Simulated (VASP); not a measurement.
VASP 6.6.1 run: AgCl

INCAR

```
NELM = 55
ENCUT = 520
IBRION = -1
ISIF = 2
LREAL = .FALSE.
MAGMOM = 1
NSW = 0
LWAVE = .FALSE.
GGA = PE
PREC = Accurate
ISMEAR = -1
LCHARG = .FALSE.
NBANDS = 16
SIGMA = 0.02
EDIFF = 1E-7
ISPIN = 2
LASPH = .TRUE.
```

KPOINTS

```
KPOINTS created by Atomic Simulation Environment
0
Gamma
8 8 8
0 0 0
```

POSCAR

```
Ag Cl
 1.0000000000000000
     0.0000000000000000    2.8056186827000000    2.8056186827000000
     2.8056186827000000    0.0000000000000000    2.8056186827000000
     2.8056186827000000    2.8056186827000000    0.0000000000000000
 Ag  Cl
   1   1
Cartesian
  0.0000000000000000  0.0000000000000000  0.0000000000000000
  2.8056186827000000  2.8056186827000000  2.8056186827000000
```

The recommended PBE PAW datasets give the neutral cell 18 valence electrons.

Command

```
mpirun -np 1 vasp_std
```

Task: How does this run end, and what does it give?

Result: VASP stopped before the first electronic step.

Standard output (part)

```
POSCAR found type information on POSCAR AgCl
 POSCAR found :  2 types and       2 ions
|     EEEEEEE  RRRRRR   RRRRRR   OOOOOOO  RRRRRR      ###     ###     ###     |
|     E        R     R  R     R  O     O  R     R     ###     ###     ###     |
|     E        R     R  R     R  O     O  R     R     ###     ###     ###     |
|     EEEEE    RRRRRR   RRRRRR   O     O  RRRRRR       #       #       #      |
|     E        R    R   R    R   O     O  R    R      ###     ###     ###     |
|     EEEEEEE  R     R  R     R  OOOOOOO  R     R     ###     ###     ###     |
|     ERROR: You have set 1 value(s) for MAGMOM; however for                  |
|     spin-polarized calculations (ISPIN=2), MAGMOM has to be a list of       |
|     NIONS values. NIONS=2 in your calculation.                              |
|       ---->  I REFUSE TO CONTINUE WITH THIS SICK JOB ... BYE!!! <----       |
```

The fault: too few starting moments.

Cost: the VASP run behind this (2 atoms in its input) lasted 0.8 s of wall time on one MPI rank of Intel Xeon Platinum 8488C. The host was shared, so the time is rough.
